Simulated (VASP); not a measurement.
# TiRe (Pm-3m) in VASP: single point with r2SCAN

Aim: the single point of TiRe with r2SCAN.

All numbers are computed with VASP 6.6.1; they aren't measurements. Logs are shortened: lines on timing, memory, paths and dates and some standing lists are left out, and cuts for length are marked.

## Step 1: The cell of the first run

It takes space group Pm-3m (No. 221, cubic). The conventional cell has a = 3.145 Å, b = 3.145 Å, c = 3.145 Å, α = 90.00°, β = 90.00°, γ = 90.00°. Within 3.6 Å of Re (site symmetry m-3m) lie 8 Ti at 2.72 Å and 6 Re at 3.14 Å. Within 3.6 Å of Ti (site symmetry m-3m) lie 8 Re at 2.72 Å and 6 Ti at 3.14 Å.

## Step 2: Single point, r2SCAN

POSCAR reads:

```
TiRe
1.0
    3.1446160000      0.0000000000      0.0000000000
    0.0000000000      3.1446160000      0.0000000000
    0.0000000000      0.0000000000      3.1446160000
Re Ti
1 1
Direct
    0.0000000000      0.0000000000      0.0000000000
    0.5000000000      0.5000000000      0.5000000000
```

INCAR.step1 reads:

```
  PREC = Accurate
  ENCUT = 520
  ISMEAR = -1
  SIGMA = 0.0487
  LREAL = False
  LASPH = True
  NELM = 80
  NBANDS = 16
  GGA = PE
  ALGO = Normal
  EDIFF = 1E-4
  LWAVE = True
  LCHARG = False
```

INCAR.step2 reads:

```
  PREC = Accurate
  ENCUT = 520
  EDIFF = 1E-7
  ISMEAR = -1
  SIGMA = 0.0487
  LREAL = False
  LASPH = True
  NELM = 80
  ALGO = Normal
  ISIF = 2
  LWAVE = False
  LCHARG = True
  METAGGA = R2SCAN
  LMIXTAU = True
  LELF = True
  LVHAR = True
  NBANDS = 16
  ISTART = 1
```

KPOINTS reads:

```
regular mesh
0
Gamma
  11 11 11
```

Potentials or basis: VASP PAW PBE potentials, release 64 (Re, Ti_sv).

Started as:

```bash
> cat potpaw_PBE.64/Re/POTCAR potpaw_PBE.64/Ti_sv/POTCAR > POTCAR
> cp INCAR.step1 INCAR
> mpirun -np 1 vasp_std > vasp.out
> cp INCAR.step2 INCAR
> mpirun -np 1 vasp_std > vasp.out
```

OUTCAR:

```text
PREC = Accurate
   ENCUT = 520
   EDIFF = 1E-7
   ISMEAR = -1
   LREAL = False
   LASPH = True
   NELM = 80
   ISIF = 2
   METAGGA = R2SCAN
   ISTART = 1

 ion  position               nearest neighbor table
   1  0.000  0.000  0.000-   2 2.72   2 2.72   2 2.72   2 2.72   2 2.72   2 2.72   2 2.72   2 2.72

   2  0.500  0.500  0.500-   1 2.72   1 2.72   1 2.72   1 2.72   1 2.72   1 2.72   1 2.72   1 2.72

  LATTYP: Found a simple cubic cell.
 ALAT       =     3.1446160000

  Lattice vectors:

 A1 = (   3.1446160000,   0.0000000000,   0.0000000000)
 A2 = (   0.0000000000,   3.1446160000,   0.0000000000)
 A3 = (   0.0000000000,   0.0000000000,   3.1446160000)

Analysis of symmetry for initial positions (statically):
=====================================================================
 Subroutine PRICEL returns:
 Original cell was already a primitive cell.

 Routine SETGRP: Setting up the symmetry group for a
 simple cubic supercell.

 Subroutine GETGRP returns: Found 48 space group operations
 (whereof 48 operations were pure point group operations)
 out of a pool of 48 trial point group operations.

The static configuration has the point symmetry O_h .

Analysis of symmetry for dynamics (positions and initial velocities):
=====================================================================
 Subroutine PRICEL returns:
 Original cell was already a primitive cell.

 Routine SETGRP: Setting up the symmetry group for a
 simple cubic supercell.

 Subroutine GETGRP returns: Found 48 space group operations
 (whereof 48 operations were pure point group operations)
 out of a pool of 48 trial point group operations.

The dynamic configuration has the point symmetry O_h .

 Subroutine INISYM returns: Found 48 space group operations
 (whereof 48 operations are pure point group operations),
 and found     1 'primitive' translations

----------------------------------------------------------------------------------------

                                     Primitive cell

  volume of cell :      31.0959

  direct lattice vectors                    reciprocal lattice vectors
     3.144616000  0.000000000  0.000000000     0.318003852  0.000000000  0.000000000
     0.000000000  3.144616000  0.000000000     0.000000000  0.318003852  0.000000000
     0.000000000  0.000000000  3.144616000     0.000000000  0.000000000  0.318003852

  length of vectors
     3.144616000  3.144616000  3.144616000     0.318003852  0.318003852  0.318003852

  position of ions in fractional coordinates (direct lattice)
     0.000000000  0.000000000  0.000000000
     0.500000000  0.500000000  0.500000000

  ion indices of the primitive-cell ions
   primitive index   ion index
                 1           1
                 2           2

----------------------------------------------------------------------------------------

 KPOINTS: regular mesh

Automatic generation of k-mesh.
 Grid dimensions read from file:
 generate k-points for:   11   11   11

 Generating k-lattice:

  Cartesian coordinates                     Fractional coordinates (reciprocal lattice)
     0.028909441  0.000000000  0.000000000     0.090909091  0.000000000  0.000000000
     0.000000000  0.028909441  0.000000000     0.000000000  0.090909091  0.000000000
     0.000000000  0.000000000  0.028909441     0.000000000  0.000000000  0.090909091

  Length of vectors
     0.028909441  0.028909441  0.028909441

  Shift w.r.t. Gamma in fractional coordinates (k-lattice)
     0.000000000  0.000000000  0.000000000

 Subroutine IBZKPT returns following result:
 ===========================================

 Found     56 irreducible k-points:

 Following reciprocal coordinates:
            Coordinates               Weight
  0.000000  0.000000  0.000000      1.000000
  0.090909  0.000000  0.000000      6.000000
  0.181818  0.000000  0.000000      6.000000
  0.272727  0.000000  0.000000      6.000000
  0.363636  0.000000  0.000000      6.000000
  0.454545  0.000000  0.000000      6.000000
[... 16 lines left out ...]
  0.181818  0.090909  0.090909     24.000000
  0.272727  0.090909  0.090909     24.000000
 [... further k-points ...]
   k-points           NKPTS =     56   k-points in BZ     NKDIM =     56   number of bands    NBANDS=     16
   number of dos      NEDOS =    301   number of ions     NIONS =      2
   total plane-waves  NPLWV =  13824
   dimension x,y,z NGX =    24 NGY =   24 NGZ =   24
   dimension x,y,z NGXF=    48 NGYF=   48 NGZF=   48
   ions per type =               1   1
   NGX,Y,Z   is equivalent  to a cutoff of  12.69, 12.69, 12.69 a.u.
   NGXF,Y,Z  is equivalent  to a cutoff of  25.38, 25.38, 25.38 a.u.
 SYSTEM =  unknown system
   PREC   = accura    normal or accurate (medium, high low for compatibility)
   ISTART =      1    job   : 0-new  1-cont  2-samecut
   ICHARG =      0    charge: 1-file 2-atom 10-const
   ISPIN  =      1    spin polarized calculation?
   LNONCOLLINEAR =      F non collinear calculations
   LSORBIT =      F    spin-orbit coupling
   LASPH  =      T    aspherical Exc in radial PAW
   ENCUT  =  520.0 eV  38.22 Ry    6.18 a.u.   5.85  5.85  5.85*2*pi/ulx,y,z
   NELM   =     80;   NELMIN=  2; NELMDL=  0     # of ELM steps
   EDIFF  = 0.1E-06   stopping-criterion for ELM
   LREAL  =      F    real-space projection
   EDIFFG = 0.1E-05   stopping-criterion for IOM
   NSW    =      0    number of steps for IOM
   IBRION =     -1    ionic relax: 0-MD 1-quasi-New 2-CG
   NFREE  =      0    steps in history (QN), initial steepest desc. (CG)
   ISIF   =      2    stress and relaxation
   ISYM   =      2    0-nonsym 1-usesym 2-fastsym
   POTIM  = 0.5000    time-step for ionic-motion
   TEBEG  =    0.0;   TEEND  =   0.0 temperature during run
   PSTRESS=    0.0 pullay stress
   NELECT =      19.0000    total number of electrons
   NUPDOWN=      -1.0000    fix difference up-down
   EMIN   =  10.00;   EMAX   =-10.00  energy-range for DOS
   EFERMI =   0.00;   METHOD = LEGACY
   ISMEAR =    -1;   SIGMA  =   0.05  broadening in eV -4-tet -1-fermi 0-gaus
   EFERMI_NEDOS =   21; number of points for ismear=-14 and -15
   IALGO  =     38    algorithm
   IMIX   =      4    mixing-type and parameters
     AMIX     =   0.40;   BMIX     =  1.00
     AMIX_MAG =   1.60;   BMIX_MAG =  1.00
  volume/ion in A,a.u.               =      15.55       104.92
  Fermi-wavevector in a.u.,A,eV,Ry     =   1.389180  2.625169 26.256796  1.929820
  Thomas-Fermi vector in A             =   2.513235
   LORBIT       =      0    0 simple, 1 ext, 2 COOP (PROOUT), +10 PAW based schemes
   METAGGA = R2SCAN    functional components
   LHFCALC =     F    Hartree Fock is set to
   AEXX    =    0.0000 exact exchange contribution
   IVDW    =     0    specifies the selected vdW correction
   LEPSILON=     F    determine dielectric tensor
   LRPA    =     F    only Hartree local field effects (RPA)
 non-spin polarized calculation
  energy-cutoff  :      520.00
  volume of cell :       31.10
 maximum number of plane-waves:       855
 NGX is ok and might be reduce to    24
   NGX = 11   NGY = 11   NGZ = 11

 number of electron      18.9999996 magnetization

 Free energy of the ion-electron system (eV)
  ---------------------------------------------------
  ext. energy  EPLUGINS =         0.00000000
  ---------------------------------------------------
  free energy    TOTEN  =       -66.27156920 eV

  energy without entropy =      -66.25648799  energy(sigma->0) =      -66.26402859

 E-fermi :   7.6687     XC(G=0): -13.8380

 val. band max:        7.6598141397   @ k =   0.0909   0.0909   0.0000
 cond. band min:       7.7137305103   @ k =   0.0909   0.0000   0.0000
 fundamental gap:      0.0539163706
 Fermi energy:         7.6687297484

 k-point     1 :       0.0000    0.0000    0.0000
  band No.  band energies     occupation
      1     -50.7493      2.00000
      2     -25.8741      2.00000
      3     -25.8741      2.00000
      4     -25.8741      2.00000
      5      -0.1902      2.00000
      6       3.6447      2.00000
[... 8 lines left out ...]
     15      12.5285      0.00000
     16      17.4322      0.00000

 k-point     2 :       0.0909    0.0000    0.0000
  band No.  band energies     occupation
      1     -50.7476      2.00000
      2     -25.8910      2.00000
      3     -25.8737      2.00000
      4     -25.8737      2.00000
      5      -0.0096      2.00000
      6       3.7367      2.00000
[... 8 lines left out ...]
     15      12.4157      0.00000
     16      16.8173      0.00000

 k-point     3 :       0.1818    0.0000    0.0000
  band No.  band energies     occupation
      1     -50.7431      2.00000
      2     -25.9361      2.00000
      3     -25.8727      2.00000
      4     -25.8727      2.00000
      5       0.5086      2.00000
      6       4.0065      2.00000
[... 8 lines left out ...]
     15      12.0967      0.00000
     16      15.4330      0.00000

 k-point     4 :       0.2727    0.0000    0.0000
  band No.  band energies     occupation
      1     -50.7371      2.00000
      2     -25.9947      2.00000
      3     -25.8714      2.00000
      4     -25.8714      2.00000
      5       1.2879      2.00000
      6       4.4318      2.00000
[... 8 lines left out ...]
     15      11.6248      0.00000
     16      13.9387      0.00000

 k-point     5 :       0.3636    0.0000    0.0000
  band No.  band energies     occupation
      1     -50.7317      2.00000
      2     -26.0481      2.00000
      3     -25.8703      2.00000
      4     -25.8703      2.00000
      5       2.1768      2.00000
      6       4.9357      2.00000
[... 8 lines left out ...]
     15      11.5231      0.00000
     16      12.7931      0.00000

 k-point     6 :       0.4545    0.0000    0.0000
  band No.  band energies     occupation
      1     -50.7284      2.00000
      2     -26.0796      2.00000
      3     -25.8695      2.00000
      4     -25.8695      2.00000
      5       2.8690      2.00000
      6       5.0244      2.00000
[... 8 lines left out ...]
     15      11.4615      0.00000
     16      12.3269      0.00000

 k-point     7 :       0.0909    0.0909    0.0000
  band No.  band energies     occupation
      1     -50.7459      2.00000
      2     -25.8934      2.00000
      3     -25.8872      2.00000
      4     -25.8732      2.00000
      5       0.1675      2.00000
      6       3.8414      2.00000
[... 8 lines left out ...]
     15      12.5720      0.00000
     16      17.1875      0.00000

 k-point     8 :       0.1818    0.0909    0.0000
  band No.  band energies     occupation
      1     -50.7415      2.00000
      2     -25.9353      2.00000
      3     -25.8880      2.00000
      4     -25.8720      2.00000
      5       0.6741      2.00000
      6       4.1011      2.00000
[... 8 lines left out ...]
     15      12.4383      0.00000
     16      15.9100      0.00000

 k-point     9 :       0.2727    0.0909    0.0000
  band No.  band energies     occupation
      1     -50.7358      2.00000
      2     -25.9926      2.00000
      3     -25.8860      2.00000
      4     -25.8703      2.00000
      5       1.4325      2.00000
      6       4.4921      2.00000
[... 8 lines left out ...]
     15      12.0402      0.00000
     16      14.3315      0.00000
[... 172 lines left out ...]
 k-point    19 :       0.3636    0.3636    0.0000
  band No.  band energies     occupation
      1     -50.7194      2.00000
      2     -26.0199      2.00000
      3     -26.0082      2.00000
      4     -25.8545      2.00000
      5       3.1019      2.00000
      6       3.9680      2.00000
[... 8 lines left out ...]
     15      12.9971      0.00000
     16      13.3435      0.00000

 k-point    20 :       0.4545    0.3636    0.0000
  band No.  band energies     occupation
      1     -50.7172      2.00000
      2     -26.0404      2.00000
      3     -26.0077      2.00000
      4     -25.8516      2.00000
      5       3.2505      2.00000
      6       3.6898      2.00000
[... 8 lines left out ...]
     15      12.5097      0.00000
     16      12.8957      0.00000

 k-point    21 :       0.4545    0.4545    0.0000
  band No.  band energies     occupation
      1     -50.7151      2.00000
      2     -26.0338      2.00000
      3     -26.0322      2.00000
      4     -25.8483      2.00000
      5       3.2216      2.00000
      6       3.4520      2.00000
[... 8 lines left out ...]
     15      12.9463      0.00000
     16      13.0871      0.00000

 k-point    22 :       0.0909    0.0909    0.0909
  band No.  band energies     occupation
      1     -50.7443      2.00000
      2     -25.8950      2.00000
      3     -25.8869      2.00000
      4     -25.8869      2.00000
      5       0.3419      2.00000
      6       3.9739      2.00000
[... 8 lines left out ...]
     15      12.1512      0.00000
     16      17.8007      0.00000

 k-point    23 :       0.1818    0.0909    0.0909
  band No.  band energies     occupation
      1     -50.7401      2.00000
      2     -25.9342      2.00000
      3     -25.8884      2.00000
      4     -25.8860      2.00000
      5       0.8396      2.00000
      6       4.2195      2.00000
[... 8 lines left out ...]
     15      12.2404      0.00000
     16      16.3999      0.00000

 k-point    24 :       0.2727    0.0909    0.0909
  band No.  band energies     occupation
      1     -50.7345      2.00000
      2     -25.9905      2.00000
      3     -25.8849      2.00000
      4     -25.8848      2.00000
      5       1.5816      2.00000
      6       4.6027      2.00000
[... 8 lines left out ...]
     15      11.9785      0.00000
     16      14.7833      0.00000

 [... further k-points ...]

------------------------ aborting loop because EDIFF is reached ----------------------------------------

  FORCE on cell =-STRESS in cart. coord.  units (eV):
  Direction    XX          YY          ZZ          XY          YZ          ZX
  --------------------------------------------------------------------------------------
  -------------------------------------------------------------------------------------
  Total       -1.5762034     -1.5762034     -1.5762034     -0.0000000      0.0000000     -0.0000000
  in kB      -81.2119605    -81.2119605    -81.2119605     -0.0000000      0.0000000     -0.0000000
  external PRESSURE =     -81.2119605 kB  Pullay stress =       0.0000000 kB

 VOLUME and BASIS-vectors are now :
 -----------------------------------------------------------------------------
  energy-cutoff  :      520.00
  volume of cell :       31.10
      direct lattice vectors                 reciprocal lattice vectors
     3.144616000  0.000000000  0.000000000     0.318003852  0.000000000  0.000000000
     0.000000000  3.144616000  0.000000000     0.000000000  0.318003852  0.000000000
     0.000000000  0.000000000  3.144616000     0.000000000  0.000000000  0.318003852

 POSITION                                       TOTAL-FORCE (eV/Angst)
 -----------------------------------------------------------------------------------
      0.00000      0.00000      0.00000         0.000000      0.000000      0.000000
      1.57231      1.57231      1.57231         0.000000      0.000000      0.000000
 -----------------------------------------------------------------------------------
    total drift:                                0.000000      0.000000     -0.000000

  FREE ENERGIE OF THE ION-ELECTRON SYSTEM (eV)
  ---------------------------------------------------
  free  energy   TOTEN  =       -66.2715692008 eV

  energy  without entropy=      -66.2564879876  energy(sigma->0) =      -66.26402859
```

Run time: 2.3 min. Hardware: 1 thread of Intel Xeon 8259CL, shared host; peak memory 0.17 GiB.

What came out:

| Item | Value |
| --- | --- |
| Free energy | -66.2716 eV |
| Pressure | -8.1 GPa |
| Band gap on the k mesh | zero (an odd number of electrons rules out a gap without spin polarisation) |

Levels at points of the mesh, in eV from the Fermi level:
```tsv
k point	band 6	band 7	band 8	band 9	band 10	band 11	band 12	band 13	band 14	band 15
(0.00, 0.00, 0.00)	-4.02	-4.02	0.08	0.08	0.08	3.22	3.22	4.86	4.86	4.86
```

Caveat: the cell stands under tension; the PAW data sets were made with another functional, which shifts forces and pressure a little; spin-orbit coupling is left out, which moves the levels of the heavy elements.
